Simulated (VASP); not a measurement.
# AlSi15C16 (a cell with a defect) in VASP: further runs

Runs on AlSi15C16 (a cell with a defect). Level: PBE. Tasks: single point.

Program: VASP 6.6.1. These are calculated values, not measurements. Logs are shortened: lines on timing, memory, paths and dates and some standing lists are left out, and cuts for length are marked.

### Step 1. The cell of the first run

The cell holds a defect, 32 atoms: a = 6.188 Å, b = 6.188 Å, c = 10.129 Å, α = 90.00°, β = 90.00°, γ = 120.00°.

### Step 2. Single point, PBE

INCAR reads:

```
  PREC = Accurate
  ENCUT = 520
  EDIFF = 1E-6
  ISMEAR = 0
  SIGMA = 0.01
  LREAL = Auto
  LASPH = True
  NELM = 120
  ALGO = Normal
  ISIF = 2
  LWAVE = False
  LCHARG = False
  GGA = PE
  NBANDS = 86
  NELECT = 128.0
  GGA_COMPAT = False
```

KPOINTS reads:

```
Automatic mesh
0
Gamma
  1 1 1
  0.25 0.25 0.25
```

POSCAR reads:

```
AlSi15C16
1.0
    6.1879230296      0.0000000560      0.0000000000
   -3.0939615633      5.3588985123      0.0000000000
    0.0000000000      0.0000000000     10.1287833600
Si Al C
15 1 16
Direct
    0.3359790689      0.1674059595      0.9370651010
    0.0012631440     -0.0015474866      0.6857447579
    0.0013309633      0.0045277912      0.1873228630
    0.3357070029      0.6670415013      0.9372304402
    0.1631010938      0.8342009599      0.4401350799
    0.0012840608      0.5013471565      0.6856810070
    0.0009925594      0.5021396455      0.1874750391
    0.8363902261      0.1676856959      0.9371002970
    0.6686877057      0.3406215726      0.4400663841
    0.5021997272      0.0002883055      0.6866684146
    0.5004656803      0.0025587537      0.1893743230
    0.8359674182      0.6675874734      0.9366685960
    0.6695149693      0.8341151267      0.4402073646
    0.5039014656      0.5012442237      0.6857745060
    0.4984880727      0.5016985398      0.1873369258
    0.1665511194      0.3362147189      0.4367981892
    0.3364278493      0.1661383544      0.7503259080
    0.1657530543      0.3371335181      0.2417558804
   -0.0034820856     -0.0073328979      0.5029750288
    0.0015271635      0.0003783650     -0.0000523045
    0.3363006400      0.6660290071      0.7502676231
    0.1656687449      0.8368528077      0.2507025601
   -0.0037817385      0.5068358288      0.5030997996
    0.0010619390      0.5024663954      0.0000860333
    0.8366238236      0.1664739302      0.7501664205
    0.6664210058      0.3376216869      0.2505607515
    0.5015003164      0.0022537681      0.5007003376
    0.5020381670      0.0014798996      0.0013862200
    0.8363915381      0.6663199660      0.7523251300
    0.6666939534      0.8364788510      0.2502808513
    0.5102040071      0.5070937954      0.5029663742
    0.5033690890      0.5020917687     -0.0000580995
```

Potentials or basis: VASP PAW PBE potentials, release 64 (Si, Al, C).

Run with:

```bash
cat potpaw_PBE.64/Si/POTCAR potpaw_PBE.64/Al/POTCAR potpaw_PBE.64/C/POTCAR > POTCAR
mpirun -np 1 vasp_std > vasp.out
```

OUTCAR:

```text
PREC = Accurate
   ENCUT = 520
   EDIFF = 1E-6
   ISMEAR = 0
   LREAL = Auto
   LASPH = True
   NELM = 120
   ISIF = 2
   GGA = PE
   NELECT = 128.0

 ion  position               nearest neighbor table
   1  0.336  0.167  0.937-  17 1.89  28 1.89  20 1.90  32 1.90   8 3.09   4 3.09  12 3.09  12 3.09
                             4 3.10   8 3.10  10 3.10  15 3.10   3 3.11  11 3.11  14 3.11   2 3.11
   2  0.001  0.998  0.686-  19 1.85  25 1.90  29 1.90  17 1.91   5 3.04  13 3.06   6 3.08  14 3.08
                            10 3.09  10 3.09  12 3.10  16 3.10  14 3.11   6 3.11   8 3.11   1 3.11
   3  0.001  0.005  0.187-  18 1.87  22 1.89  20 1.90  30 1.90  15 3.08   7 3.08   8 3.08  16 3.09
                            11 3.09  11 3.09   1 3.11   7 3.11  15 3.11  12 3.12  13 3.12   5 3.12
   4  0.336  0.667  0.937-  32 1.89  21 1.89  24 1.90  28 1.91  15 3.08   8 3.09   1 3.09  12 3.09
                            12 3.09   1 3.10   8 3.10  10 3.10   7 3.11  14 3.11   6 3.12  11 3.12
   5  0.163  0.834  0.440-  19 1.85  23 1.87  27 1.91  22 1.92   2 3.04  13 3.05   9 3.06   6 3.06
                            10 3.09  16 3.09  16 3.10   7 3.12  11 3.12   3 3.12   9 3.13  13 3.13
   6  0.001  0.501  0.686-  23 1.85  29 1.89  25 1.91  21 1.91   9 3.06   5 3.06   2 3.08  14 3.08
                            16 3.08  10 3.09  10 3.09  12 3.10  14 3.11   8 3.11   2 3.11   4 3.12
   7  0.001  0.502  0.187-  18 1.85  24 1.90  26 1.90  22 1.90  15 3.08   3 3.08  16 3.09  11 3.09
                            11 3.09  12 3.10   4 3.11   8 3.11   3 3.11  15 3.11   5 3.12   9 3.12
   8  0.836  0.168  0.937-  20 1.89  25 1.89  24 1.90  28 1.91   3 3.08   4 3.09   1 3.09  12 3.09
                            12 3.09   1 3.10   4 3.10  10 3.11   7 3.11   6 3.11   2 3.11  11 3.13
   9  0.669  0.341  0.440-  31 1.85  23 1.87  27 1.91  26 1.92  14 3.04  13 3.05   5 3.06   6 3.06
[... 17 lines left out ...]
  19  0.997  0.993  0.503-   2 1.85   5 1.85  13 1.86  16 1.96
  20  0.002  0.000  1.000-   8 1.89  12 1.90   3 1.90   1 1.90
  21  0.336  0.666  0.750-   4 1.89  14 1.90  10 1.90   6 1.91
  22  0.166  0.837  0.251-   3 1.89  11 1.90   7 1.90   5 1.92
[... 8 lines left out ...]
  31  0.510  0.507  0.503-  14 1.85   9 1.85  13 1.86  16 1.96
  32  0.503  0.502  1.000-   4 1.89  12 1.89  15 1.90   1 1.90

  LATTYP: Found a hexagonal cell.
 ALAT       =     6.1879230296
 C/A-ratio  =     1.6368631787

  Lattice vectors:

 A1 = (   6.1879230296,   0.0000000560,   0.0000000000)
 A2 = (  -3.0939615633,   5.3588985123,   0.0000000000)
 A3 = (   0.0000000000,   0.0000000000,  10.1287833600)

Analysis of symmetry for initial positions (statically):
=====================================================================
 Subroutine PRICEL returns:
 Original cell was already a primitive cell.

 Routine SETGRP: Setting up the symmetry group for a
 hexagonal supercell.

 Subroutine GETGRP returns: Found  1 space group operations
 (whereof  1 operations were pure point group operations)
 out of a pool of 24 trial point group operations.
[... 170 lines left out ...]
   EFERMI =   0.00;   METHOD = LEGACY
   ISMEAR =     0;   SIGMA  =   0.01  broadening in eV -4-tet -1-fermi 0-gaus
   EFERMI_NEDOS =   21; number of points for ismear=-14 and -15
   IALGO  =     38    algorithm
   IMIX   =      4    mixing-type and parameters
     AMIX     =   0.40;   BMIX     =  1.00
     AMIX_MAG =   1.60;   BMIX_MAG =  1.00
  volume/ion in A,a.u.               =      10.50        70.83
  Fermi-wavevector in a.u.,A,eV,Ry     =   1.186913  2.242940 19.167379  1.408763
  Thomas-Fermi vector in A             =   2.323076
   LORBIT       =      0    0 simple, 1 ext, 2 COOP (PROOUT), +10 PAW based schemes
   GGA     = PE    functional components
   LHFCALC =     F    Hartree Fock is set to
   AEXX    =    0.0000 exact exchange contribution
   IVDW    =     0    specifies the selected vdW correction
   LEPSILON=     F    determine dielectric tensor
   LRPA    =     F    only Hartree local field effects (RPA)
 non-spin polarized calculation
 Gauss-broadening in eV      SIGMA  =   0.01
  energy-cutoff  :      520.00
  volume of cell :      335.88
 maximum number of plane-waves:      9024
 NGX is ok and might be reduce to    48
   NGX = 23   NGY = 23   NGZ = 37

 number of electron     128.0000002 magnetization

 Free energy of the ion-electron system (eV)
  ---------------------------------------------------
  ext. energy  EPLUGINS =         0.00000000
  ---------------------------------------------------
  free energy    TOTEN  =      -235.60823683 eV

  energy without entropy =     -235.60823683  energy(sigma->0) =     -235.60823683

 E-fermi :   7.6495     XC(G=0): -11.3235

 val. band max:        7.5494086795   @ k =  -0.2500  -0.2500   0.2500
 cond. band min:      11.4544552999   @ k =   0.5000  -0.2500   0.2500
 fundamental gap:      3.9050466204
 Fermi energy:         7.6494516016

 k-point     1 :       0.2500    0.2500    0.2500
  band No.  band energies     occupation
      1      -6.6114      2.00000
      2      -5.9625      2.00000
      3      -5.6441      2.00000
      4      -5.5556      2.00000
      5      -5.0509      2.00000
      6      -4.9428      2.00000
[... 463 lines left out ...]
     75      13.5431      0.00000
     76      13.6069      0.00000
 [bands above 76 left out]

------------------------ aborting loop because EDIFF is reached ----------------------------------------

  FORCE on cell =-STRESS in cart. coord.  units (eV):
  Direction    XX          YY          ZZ          XY          YZ          ZX
  --------------------------------------------------------------------------------------
  -------------------------------------------------------------------------------------
  Total       10.0038228      8.4591304     21.2266919     -1.3179447     -0.0489924      0.0154215
  in kB       47.7198261     40.3513978    101.2546969     -6.2868060     -0.2337017      0.0735631
  external PRESSURE =      63.1086403 kB  Pullay stress =       0.0000000 kB

 VOLUME and BASIS-vectors are now :
 -----------------------------------------------------------------------------
  energy-cutoff  :      520.00
  volume of cell :      335.88
      direct lattice vectors                 reciprocal lattice vectors
     6.187923030  0.000000056  0.000000000     0.161605112  0.093302757  0.000000000
    -3.093961563  5.358898512  0.000000000    -0.000000002  0.186605511  0.000000000
     0.000000000  0.000000000 10.128783360     0.000000000  0.000000000  0.098728541

 POSITION                                       TOTAL-FORCE (eV/Angst)
 -----------------------------------------------------------------------------------
      1.56107      0.89711      9.49133        -0.097588      0.065800      0.013608
     -3.08136      5.35061      6.94576         0.078898     -0.032033     -0.002647
     -0.00577      0.02426      1.89735        -0.085933      0.062833      0.000626
      0.01353      3.57461      9.49300        -0.095576      0.058855     -0.014475
     -1.57173      4.47040      4.45803         0.101439     -0.096114      0.015468
     -1.54320      2.68667      6.94511         0.071887     -0.031663      0.004635
[... 24 lines left out ...]
      1.58817      2.71746      5.09444        -0.066582      0.019933      0.019450
      1.56136      2.69066     10.12819         0.067895     -0.037910      0.016855
 -----------------------------------------------------------------------------------
    total drift:                               -0.026480     -0.036083     -0.036827

  FREE ENERGIE OF THE ION-ELECTRON SYSTEM (eV)
  ---------------------------------------------------
  free  energy   TOTEN  =      -235.6082368290 eV

  energy  without entropy=     -235.6082368290  energy(sigma->0) =     -235.60823683
```

It took 5.1 min on 1 thread of Intel Xeon (Emerald Rapids), shared host; peak memory 0.48 GiB.

Results:

```yaml
Free_energy: -235.6082 eV
Largest_force: 0.255 eV/Å
```

Forces in eV/Å, atoms in the order of the input:
```
Si  -0.098  0.066  0.014
Si   0.079 -0.032 -0.003
Si  -0.086  0.063  0.001
Si  -0.096  0.059 -0.014
Si   0.101 -0.096  0.015
Si   0.072 -0.032  0.005
Si  -0.109  0.072 -0.023
Si  -0.108  0.063  0.002
Si   0.172 -0.053  0.019
Si   0.098 -0.034 -0.007
Si  -0.097  0.074  0.000
Si  -0.103  0.059 -0.009
Si   0.073 -0.050 -0.053
Si   0.099 -0.028 -0.006
Si  -0.098  0.057 -0.004
Al   0.117 -0.056  0.016
C   -0.158  0.098 -0.032
C    0.225 -0.119  0.010
C   -0.074  0.057  0.016
C    0.058 -0.080  0.011
C   -0.154  0.098  0.012
C    0.158 -0.099 -0.038
C   -0.111  0.060 -0.045
C    0.076 -0.058 -0.007
C   -0.143  0.070  0.022
C    0.146 -0.104 -0.009
C   -0.101  0.031  0.006
C    0.062 -0.054 -0.001
C   -0.152  0.077  0.002
C    0.151 -0.092  0.064
C   -0.067  0.020  0.019
C    0.068 -0.038  0.017
```

Levels at points of the mesh, in eV from the Fermi level:
| k point | band 60 | band 61 | band 62 | band 63 | band 64 | band 65 | band 66 | band 67 | band 68 | band 69 |
| --- | --- | --- | --- | --- | --- | --- | --- | --- | --- | --- |
| (0.25, 0.25, 0.25) | -0.96 | -0.83 | -0.67 | -0.31 | -0.10 | 3.84 | 3.96 | 4.23 | 4.32 | 4.54 |

Caveat: the k points lie up to 0.59 Å⁻¹ apart; the cell carries a net charge on a neutralising background, which shifts energy and pressure; the cell is charged against a uniform background, so pressure and absolute levels hang on convention.

(Part 1 of 2 ends here.)
